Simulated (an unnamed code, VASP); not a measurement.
# Cross-check of InAs between VASP and the unnamed code, part 2 of 3

One calculation is typed for both programs; each brings its own data sets. How far apart do they land? The structure shown is the end of the unnamed-code relaxation below.

VASP 6.6.1 and the unnamed code.

So far: Set-up; the unnamed code: relaxation, LDA.

### 3. VASP: single point, LDA

Level of this step: LDA; plane waves and PAW (As, In_d) (VASP).

The same cell, functional (in two slightly different forms), mesh and smearing now go to VASP, with its own data sets.

Lines of VASP's logs that name or quote its potential files are left out.

The input, INCAR:

```
SYSTEM = InAs
PREC = Accurate
ENCUT = 500
EDIFF = 1E-06
NELM = 120
ISMEAR = 0
SIGMA = 0.015
LREAL = .FALSE.
ALGO = Normal
GGA = PW92
NBANDS = 15
LORBIT = 11
LWAVE = .FALSE.
LCHARG = .FALSE.
ISIF = 2
ISYM = 2
LASPH = .TRUE.
GGA_COMPAT = .FALSE.
EFERMI = MIDGAP
KPAR = 2
```

The input, POSCAR:

```
InAs
1.0
   -0.0005491568      2.9085414706      2.9085414706
    2.9085414706     -0.0005491568      2.9085414706
    2.9085414706      2.9085414706     -0.0005491568
As In
1 1
Direct
    0.7499729673      0.7499729673      0.7499729673
    0.0000270327      0.0000270327      0.0000270327
```

The input, KPOINTS:

```
Points of the shifted mesh
1728
Reciprocal
 0.0416666667  0.0416666667  0.0416666667 1
 0.0416666667  0.0416666667  0.1250000000 1
 0.0416666667  0.0416666667  0.2083333333 1
 0.0416666667  0.0416666667  0.2916666667 1
 0.0416666667  0.0416666667  0.3750000000 1
 0.0416666667  0.0416666667  0.4583333333 1
 0.0416666667  0.0416666667  0.5416666667 1
 0.0416666667  0.0416666667  0.6250000000 1
 0.0416666667  0.0416666667  0.7083333333 1
 0.0416666667  0.0416666667  0.7916666667 1
 0.0416666667  0.0416666667  0.8750000000 1
 0.0416666667  0.0416666667  0.9583333333 1
 0.0416666667  0.1250000000  0.0416666667 1
 0.0416666667  0.1250000000  0.1250000000 1
 0.0416666667  0.1250000000  0.2083333333 1
 0.0416666667  0.1250000000  0.2916666667 1
 0.0416666667  0.1250000000  0.3750000000 1
 0.0416666667  0.1250000000  0.4583333333 1
 0.0416666667  0.1250000000  0.5416666667 1
 0.0416666667  0.1250000000  0.6250000000 1
 0.0416666667  0.1250000000  0.7083333333 1
 0.0416666667  0.1250000000  0.7916666667 1
 0.0416666667  0.1250000000  0.8750000000 1
 0.0416666667  0.1250000000  0.9583333333 1
 0.0416666667  0.2083333333  0.0416666667 1
 0.0416666667  0.2083333333  0.1250000000 1
 0.0416666667  0.2083333333  0.2083333333 1
 0.0416666667  0.2083333333  0.2916666667 1
 0.0416666667  0.2083333333  0.3750000000 1
 0.0416666667  0.2083333333  0.4583333333 1
 0.0416666667  0.2083333333  0.5416666667 1
 0.0416666667  0.2083333333  0.6250000000 1
 0.0416666667  0.2083333333  0.7083333333 1
 0.0416666667  0.2083333333  0.7916666667 1
 0.0416666667  0.2083333333  0.8750000000 1
 0.0416666667  0.2083333333  0.9583333333 1
 0.0416666667  0.2916666667  0.0416666667 1
 0.0416666667  0.2916666667  0.1250000000 1
 0.0416666667  0.2916666667  0.2083333333 1
 0.0416666667  0.2916666667  0.2916666667 1
 0.0416666667  0.2916666667  0.3750000000 1
 0.0416666667  0.2916666667  0.4583333333 1
 0.0416666667  0.2916666667  0.5416666667 1
 0.0416666667  0.2916666667  0.6250000000 1
 0.0416666667  0.2916666667  0.7083333333 1
 0.0416666667  0.2916666667  0.7916666667 1
 0.0416666667  0.2916666667  0.8750000000 1
 0.0416666667  0.2916666667  0.9583333333 1
 0.0416666667  0.3750000000  0.0416666667 1
 0.0416666667  0.3750000000  0.1250000000 1
 0.0416666667  0.3750000000  0.2083333333 1
 0.0416666667  0.3750000000  0.2916666667 1
 0.0416666667  0.3750000000  0.3750000000 1
 0.0416666667  0.3750000000  0.4583333333 1
 0.0416666667  0.3750000000  0.5416666667 1
 0.0416666667  0.3750000000  0.6250000000 1
 0.0416666667  0.3750000000  0.7083333333 1
 0.0416666667  0.3750000000  0.7916666667 1
 0.0416666667  0.3750000000  0.8750000000 1
 0.0416666667  0.3750000000  0.9583333333 1
 0.0416666667  0.4583333333  0.0416666667 1
 0.0416666667  0.4583333333  0.1250000000 1
 0.0416666667  0.4583333333  0.2083333333 1
 0.0416666667  0.4583333333  0.2916666667 1
 0.0416666667  0.4583333333  0.3750000000 1
 0.0416666667  0.4583333333  0.4583333333 1
 0.0416666667  0.4583333333  0.5416666667 1
 0.0416666667  0.4583333333  0.6250000000 1
 0.0416666667  0.4583333333  0.7083333333 1
 0.0416666667  0.4583333333  0.7916666667 1
 0.0416666667  0.4583333333  0.8750000000 1
 0.0416666667  0.4583333333  0.9583333333 1
 0.0416666667  0.5416666667  0.0416666667 1
 0.0416666667  0.5416666667  0.1250000000 1
 0.0416666667  0.5416666667  0.2083333333 1
 0.0416666667  0.5416666667  0.2916666667 1
 0.0416666667  0.5416666667  0.3750000000 1
 0.0416666667  0.5416666667  0.4583333333 1
 0.0416666667  0.5416666667  0.5416666667 1
 0.0416666667  0.5416666667  0.6250000000 1
 0.0416666667  0.5416666667  0.7083333333 1
 0.0416666667  0.5416666667  0.7916666667 1
 0.0416666667  0.5416666667  0.8750000000 1
 0.0416666667  0.5416666667  0.9583333333 1
 0.0416666667  0.6250000000  0.0416666667 1
 0.0416666667  0.6250000000  0.1250000000 1
 0.0416666667  0.6250000000  0.2083333333 1
 0.0416666667  0.6250000000  0.2916666667 1
 0.0416666667  0.6250000000  0.3750000000 1
 0.0416666667  0.6250000000  0.4583333333 1
 0.0416666667  0.6250000000  0.5416666667 1
 0.0416666667  0.6250000000  0.6250000000 1
 0.0416666667  0.6250000000  0.7083333333 1
 0.0416666667  0.6250000000  0.7916666667 1
 0.0416666667  0.6250000000  0.8750000000 1
 0.0416666667  0.6250000000  0.9583333333 1
 0.0416666667  0.7083333333  0.0416666667 1
 0.0416666667  0.7083333333  0.1250000000 1
 0.0416666667  0.7083333333  0.2083333333 1
 0.0416666667  0.7083333333  0.2916666667 1
 0.0416666667  0.7083333333  0.3750000000 1
 0.0416666667  0.7083333333  0.4583333333 1
 0.0416666667  0.7083333333  0.5416666667 1
 0.0416666667  0.7083333333  0.6250000000 1
 0.0416666667  0.7083333333  0.7083333333 1
 0.0416666667  0.7083333333  0.7916666667 1
 0.0416666667  0.7083333333  0.8750000000 1
 0.0416666667  0.7083333333  0.9583333333 1
 0.0416666667  0.7916666667  0.0416666667 1
 0.0416666667  0.7916666667  0.1250000000 1
 0.0416666667  0.7916666667  0.2083333333 1
 0.0416666667  0.7916666667  0.2916666667 1
[... 1390 lines left out ...]
 0.8750000000  0.4583333333  0.1250000000 1
 0.8750000000  0.4583333333  0.2083333333 1
 0.8750000000  0.4583333333  0.2916666667 1
 0.8750000000  0.4583333333  0.3750000000 1
 0.8750000000  0.4583333333  0.4583333333 1
 0.8750000000  0.4583333333  0.5416666667 1
 0.8750000000  0.4583333333  0.6250000000 1
 0.8750000000  0.4583333333  0.7083333333 1
 0.8750000000  0.4583333333  0.7916666667 1
 0.8750000000  0.4583333333  0.8750000000 1
 0.8750000000  0.4583333333  0.9583333333 1
 0.8750000000  0.5416666667  0.0416666667 1
 0.8750000000  0.5416666667  0.1250000000 1
 0.8750000000  0.5416666667  0.2083333333 1
 0.8750000000  0.5416666667  0.2916666667 1
 0.8750000000  0.5416666667  0.3750000000 1
 0.8750000000  0.5416666667  0.4583333333 1
 0.8750000000  0.5416666667  0.5416666667 1
 0.8750000000  0.5416666667  0.6250000000 1
 0.8750000000  0.5416666667  0.7083333333 1
 0.8750000000  0.5416666667  0.7916666667 1
 0.8750000000  0.5416666667  0.8750000000 1
 0.8750000000  0.5416666667  0.9583333333 1
 0.8750000000  0.6250000000  0.0416666667 1
 0.8750000000  0.6250000000  0.1250000000 1
 0.8750000000  0.6250000000  0.2083333333 1
 0.8750000000  0.6250000000  0.2916666667 1
 0.8750000000  0.6250000000  0.3750000000 1
 0.8750000000  0.6250000000  0.4583333333 1
 0.8750000000  0.6250000000  0.5416666667 1
 0.8750000000  0.6250000000  0.6250000000 1
 0.8750000000  0.6250000000  0.7083333333 1
 0.8750000000  0.6250000000  0.7916666667 1
 0.8750000000  0.6250000000  0.8750000000 1
 0.8750000000  0.6250000000  0.9583333333 1
 0.8750000000  0.7083333333  0.0416666667 1
 0.8750000000  0.7083333333  0.1250000000 1
 0.8750000000  0.7083333333  0.2083333333 1
 0.8750000000  0.7083333333  0.2916666667 1
 0.8750000000  0.7083333333  0.3750000000 1
 0.8750000000  0.7083333333  0.4583333333 1
 0.8750000000  0.7083333333  0.5416666667 1
 0.8750000000  0.7083333333  0.6250000000 1
 0.8750000000  0.7083333333  0.7083333333 1
 0.8750000000  0.7083333333  0.7916666667 1
 0.8750000000  0.7083333333  0.8750000000 1
 0.8750000000  0.7083333333  0.9583333333 1
 0.8750000000  0.7916666667  0.0416666667 1
 0.8750000000  0.7916666667  0.1250000000 1
 0.8750000000  0.7916666667  0.2083333333 1
 0.8750000000  0.7916666667  0.2916666667 1
 0.8750000000  0.7916666667  0.3750000000 1
 0.8750000000  0.7916666667  0.4583333333 1
 0.8750000000  0.7916666667  0.5416666667 1
 0.8750000000  0.7916666667  0.6250000000 1
 0.8750000000  0.7916666667  0.7083333333 1
 0.8750000000  0.7916666667  0.7916666667 1
 0.8750000000  0.7916666667  0.8750000000 1
 0.8750000000  0.7916666667  0.9583333333 1
 0.8750000000  0.8750000000  0.0416666667 1
 0.8750000000  0.8750000000  0.1250000000 1
 0.8750000000  0.8750000000  0.2083333333 1
 0.8750000000  0.8750000000  0.2916666667 1
 0.8750000000  0.8750000000  0.3750000000 1
 0.8750000000  0.8750000000  0.4583333333 1
 0.8750000000  0.8750000000  0.5416666667 1
 0.8750000000  0.8750000000  0.6250000000 1
 0.8750000000  0.8750000000  0.7083333333 1
 0.8750000000  0.8750000000  0.7916666667 1
 0.8750000000  0.8750000000  0.8750000000 1
 0.8750000000  0.8750000000  0.9583333333 1
 0.8750000000  0.9583333333  0.0416666667 1
 0.8750000000  0.9583333333  0.1250000000 1
 0.8750000000  0.9583333333  0.2083333333 1
 0.8750000000  0.9583333333  0.2916666667 1
 0.8750000000  0.9583333333  0.3750000000 1
 0.8750000000  0.9583333333  0.4583333333 1
 0.8750000000  0.9583333333  0.5416666667 1
 0.8750000000  0.9583333333  0.6250000000 1
 0.8750000000  0.9583333333  0.7083333333 1
 0.8750000000  0.9583333333  0.7916666667 1
 0.8750000000  0.9583333333  0.8750000000 1
 0.8750000000  0.9583333333  0.9583333333 1
 0.9583333333  0.0416666667  0.0416666667 1
 0.9583333333  0.0416666667  0.1250000000 1
 0.9583333333  0.0416666667  0.2083333333 1
 0.9583333333  0.0416666667  0.2916666667 1
 0.9583333333  0.0416666667  0.3750000000 1
 0.9583333333  0.0416666667  0.4583333333 1
 0.9583333333  0.0416666667  0.5416666667 1
 0.9583333333  0.0416666667  0.6250000000 1
 0.9583333333  0.0416666667  0.7083333333 1
 0.9583333333  0.0416666667  0.7916666667 1
 0.9583333333  0.0416666667  0.8750000000 1
 0.9583333333  0.0416666667  0.9583333333 1
 0.9583333333  0.1250000000  0.0416666667 1
 0.9583333333  0.1250000000  0.1250000000 1
 0.9583333333  0.1250000000  0.2083333333 1
 0.9583333333  0.1250000000  0.2916666667 1
 0.9583333333  0.1250000000  0.3750000000 1
 0.9583333333  0.1250000000  0.4583333333 1
 0.9583333333  0.1250000000  0.5416666667 1
 0.9583333333  0.1250000000  0.6250000000 1
 0.9583333333  0.1250000000  0.7083333333 1
 0.9583333333  0.1250000000  0.7916666667 1
 0.9583333333  0.1250000000  0.8750000000 1
 0.9583333333  0.1250000000  0.9583333333 1
 0.9583333333  0.2083333333  0.0416666667 1
 0.9583333333  0.2083333333  0.1250000000 1
 0.9583333333  0.2083333333  0.2083333333 1
 0.9583333333  0.2083333333  0.2916666667 1
 0.9583333333  0.2083333333  0.3750000000 1
 0.9583333333  0.2083333333  0.4583333333 1
 0.9583333333  0.2083333333  0.5416666667 1
 0.9583333333  0.2083333333  0.6250000000 1
 0.9583333333  0.2083333333  0.7083333333 1
 0.9583333333  0.2083333333  0.7916666667 1
 0.9583333333  0.2083333333  0.8750000000 1
 0.9583333333  0.2083333333  0.9583333333 1
 0.9583333333  0.2916666667  0.0416666667 1
 0.9583333333  0.2916666667  0.1250000000 1
 0.9583333333  0.2916666667  0.2083333333 1
 0.9583333333  0.2916666667  0.2916666667 1
 0.9583333333  0.2916666667  0.3750000000 1
 0.9583333333  0.2916666667  0.4583333333 1
 0.9583333333  0.2916666667  0.5416666667 1
 0.9583333333  0.2916666667  0.6250000000 1
 0.9583333333  0.2916666667  0.7083333333 1
 0.9583333333  0.2916666667  0.7916666667 1
 0.9583333333  0.2916666667  0.8750000000 1
 0.9583333333  0.2916666667  0.9583333333 1
 0.9583333333  0.3750000000  0.0416666667 1
 0.9583333333  0.3750000000  0.1250000000 1
 0.9583333333  0.3750000000  0.2083333333 1
 0.9583333333  0.3750000000  0.2916666667 1
 0.9583333333  0.3750000000  0.3750000000 1
 0.9583333333  0.3750000000  0.4583333333 1
 0.9583333333  0.3750000000  0.5416666667 1
 0.9583333333  0.3750000000  0.6250000000 1
 0.9583333333  0.3750000000  0.7083333333 1
 0.9583333333  0.3750000000  0.7916666667 1
 0.9583333333  0.3750000000  0.8750000000 1
 0.9583333333  0.3750000000  0.9583333333 1
 0.9583333333  0.4583333333  0.0416666667 1
 0.9583333333  0.4583333333  0.1250000000 1
 0.9583333333  0.4583333333  0.2083333333 1
 0.9583333333  0.4583333333  0.2916666667 1
 0.9583333333  0.4583333333  0.3750000000 1
 0.9583333333  0.4583333333  0.4583333333 1
 0.9583333333  0.4583333333  0.5416666667 1
 0.9583333333  0.4583333333  0.6250000000 1
 0.9583333333  0.4583333333  0.7083333333 1
 0.9583333333  0.4583333333  0.7916666667 1
 0.9583333333  0.4583333333  0.8750000000 1
 0.9583333333  0.4583333333  0.9583333333 1
 0.9583333333  0.5416666667  0.0416666667 1
 0.9583333333  0.5416666667  0.1250000000 1
 0.9583333333  0.5416666667  0.2083333333 1
 0.9583333333  0.5416666667  0.2916666667 1
 0.9583333333  0.5416666667  0.3750000000 1
 0.9583333333  0.5416666667  0.4583333333 1
 0.9583333333  0.5416666667  0.5416666667 1
 0.9583333333  0.5416666667  0.6250000000 1
 0.9583333333  0.5416666667  0.7083333333 1
 0.9583333333  0.5416666667  0.7916666667 1
 0.9583333333  0.5416666667  0.8750000000 1
 0.9583333333  0.5416666667  0.9583333333 1
 0.9583333333  0.6250000000  0.0416666667 1
 0.9583333333  0.6250000000  0.1250000000 1
 0.9583333333  0.6250000000  0.2083333333 1
 0.9583333333  0.6250000000  0.2916666667 1
 0.9583333333  0.6250000000  0.3750000000 1
 0.9583333333  0.6250000000  0.4583333333 1
 0.9583333333  0.6250000000  0.5416666667 1
 0.9583333333  0.6250000000  0.6250000000 1
 0.9583333333  0.6250000000  0.7083333333 1
 0.9583333333  0.6250000000  0.7916666667 1
 0.9583333333  0.6250000000  0.8750000000 1
 0.9583333333  0.6250000000  0.9583333333 1
 0.9583333333  0.7083333333  0.0416666667 1
 0.9583333333  0.7083333333  0.1250000000 1
 0.9583333333  0.7083333333  0.2083333333 1
 0.9583333333  0.7083333333  0.2916666667 1
 0.9583333333  0.7083333333  0.3750000000 1
 0.9583333333  0.7083333333  0.4583333333 1
 0.9583333333  0.7083333333  0.5416666667 1
 0.9583333333  0.7083333333  0.6250000000 1
 0.9583333333  0.7083333333  0.7083333333 1
 0.9583333333  0.7083333333  0.7916666667 1
 0.9583333333  0.7083333333  0.8750000000 1
 0.9583333333  0.7083333333  0.9583333333 1
 0.9583333333  0.7916666667  0.0416666667 1
 0.9583333333  0.7916666667  0.1250000000 1
 0.9583333333  0.7916666667  0.2083333333 1
 0.9583333333  0.7916666667  0.2916666667 1
 0.9583333333  0.7916666667  0.3750000000 1
 0.9583333333  0.7916666667  0.4583333333 1
 0.9583333333  0.7916666667  0.5416666667 1
 0.9583333333  0.7916666667  0.6250000000 1
 0.9583333333  0.7916666667  0.7083333333 1
 0.9583333333  0.7916666667  0.7916666667 1
 0.9583333333  0.7916666667  0.8750000000 1
 0.9583333333  0.7916666667  0.9583333333 1
 0.9583333333  0.8750000000  0.0416666667 1
 0.9583333333  0.8750000000  0.1250000000 1
 0.9583333333  0.8750000000  0.2083333333 1
 0.9583333333  0.8750000000  0.2916666667 1
 0.9583333333  0.8750000000  0.3750000000 1
 0.9583333333  0.8750000000  0.4583333333 1
 0.9583333333  0.8750000000  0.5416666667 1
 0.9583333333  0.8750000000  0.6250000000 1
 0.9583333333  0.8750000000  0.7083333333 1
 0.9583333333  0.8750000000  0.7916666667 1
 0.9583333333  0.8750000000  0.8750000000 1
 0.9583333333  0.8750000000  0.9583333333 1
 0.9583333333  0.9583333333  0.0416666667 1
 0.9583333333  0.9583333333  0.1250000000 1
 0.9583333333  0.9583333333  0.2083333333 1
 0.9583333333  0.9583333333  0.2916666667 1
 0.9583333333  0.9583333333  0.3750000000 1
 0.9583333333  0.9583333333  0.4583333333 1
 0.9583333333  0.9583333333  0.5416666667 1
 0.9583333333  0.9583333333  0.6250000000 1
 0.9583333333  0.9583333333  0.7083333333 1
 0.9583333333  0.9583333333  0.7916666667 1
 0.9583333333  0.9583333333  0.8750000000 1
 0.9583333333  0.9583333333  0.9583333333 1
```

PAW data sets: As and In_d (LDA family, release 64).

On the command line:

```console
mpirun -np 2 vasp_std
```

What it wrote:

```text
[banner, memory and clock lines left out]
running    2 mpi-ranks, on    1 nodes
 distrk:  each k-point on    1 cores,    2 groups
 distr:  one band on    1 cores,    1 groups

 POSCAR found type information on POSCAR AsIn
 POSCAR found :  2 types and       2 ions
|                                                                             |
|               ----> ADVICE to this user running VASP <----                  |
|                                                                             |
|     You enforced a specific xc type in the INCAR file but a different       |
|     [... a line on the potential file left out ...]
|     I HOPE YOU KNOW WHAT YOU ARE DOING!                                     |
|                                                                             |

 LDA part: xc-table for (Slater(with rela. corr.)+PW92), standard interpolation
 POSCAR, INCAR and KPOINTS ok, starting setup
 FFT: planning ... GRIDC
 FFT: planning ... GRID_SOFT
 FFT: planning ... GRID
 WAVECAR not read
 entering main loop
       N       E                     dE             d eps       ncg     rms          rms(c)
DAV:   1     0.113267479031E+03    0.11327E+03   -0.83126E+03 52149   0.131E+03
DAV:   2    -0.152967775149E+01   -0.11480E+03   -0.11034E+03 56124   0.309E+02
DAV:   3    -0.906348251983E+01   -0.75338E+01   -0.74929E+01 66344   0.800E+01
DAV:   4    -0.925155065270E+01   -0.18807E+00   -0.18801E+00 63475   0.138E+01
DAV:   5    -0.925998810372E+01   -0.84375E-02   -0.84373E-02 77827   0.254E+00    0.572E+00
DAV:   6    -0.894600147144E+01    0.31399E+00   -0.39872E-01 82267   0.125E+01    0.315E+00
DAV:   7    -0.889400573719E+01    0.51996E-01   -0.14440E-01 71788   0.398E+00    0.700E-01
DAV:   8    -0.889070886783E+01    0.32969E-02   -0.16330E-02 67895   0.160E+00    0.333E-01
DAV:   9    -0.889053583687E+01    0.17303E-03   -0.98400E-04 66217   0.249E-01    0.222E-01
DAV:  10    -0.889053586642E+01   -0.29549E-07   -0.18830E-04 72959   0.288E-01    0.794E-02
DAV:  11    -0.889053177521E+01    0.40912E-05   -0.64471E-05 81990   0.164E-01    0.321E-02
DAV:  12    -0.889052957097E+01    0.22042E-05   -0.71294E-06 68753   0.363E-02    0.770E-03
DAV:  13    -0.889052965071E+01   -0.79749E-07   -0.76964E-07 35237   0.727E-03
   1 F= -.88905297E+01 E0= -.88905297E+01  d E =0.000000E+00
```

Hardware: 2 MPI ranks of Intel Xeon 6975P-C (Granite Rapids), shared host.

(Part 2 of 3 ends here.)

[Lines on the potential files, build, host, timing and source positions are cut from VASP's logs without a mark.]

[Logs are printed without paths, hosts, clocks, repeated set-up lines and the standing remarks that a program may print on its own settings, such as how far it seeks lower states.]

[Hosts, paths, dates, database ids (printed as entryN), source tags and the programs' standing remarks are cut or masked in the printed files.]

[VASP runs that did not converge can be left out without a line of their own.]
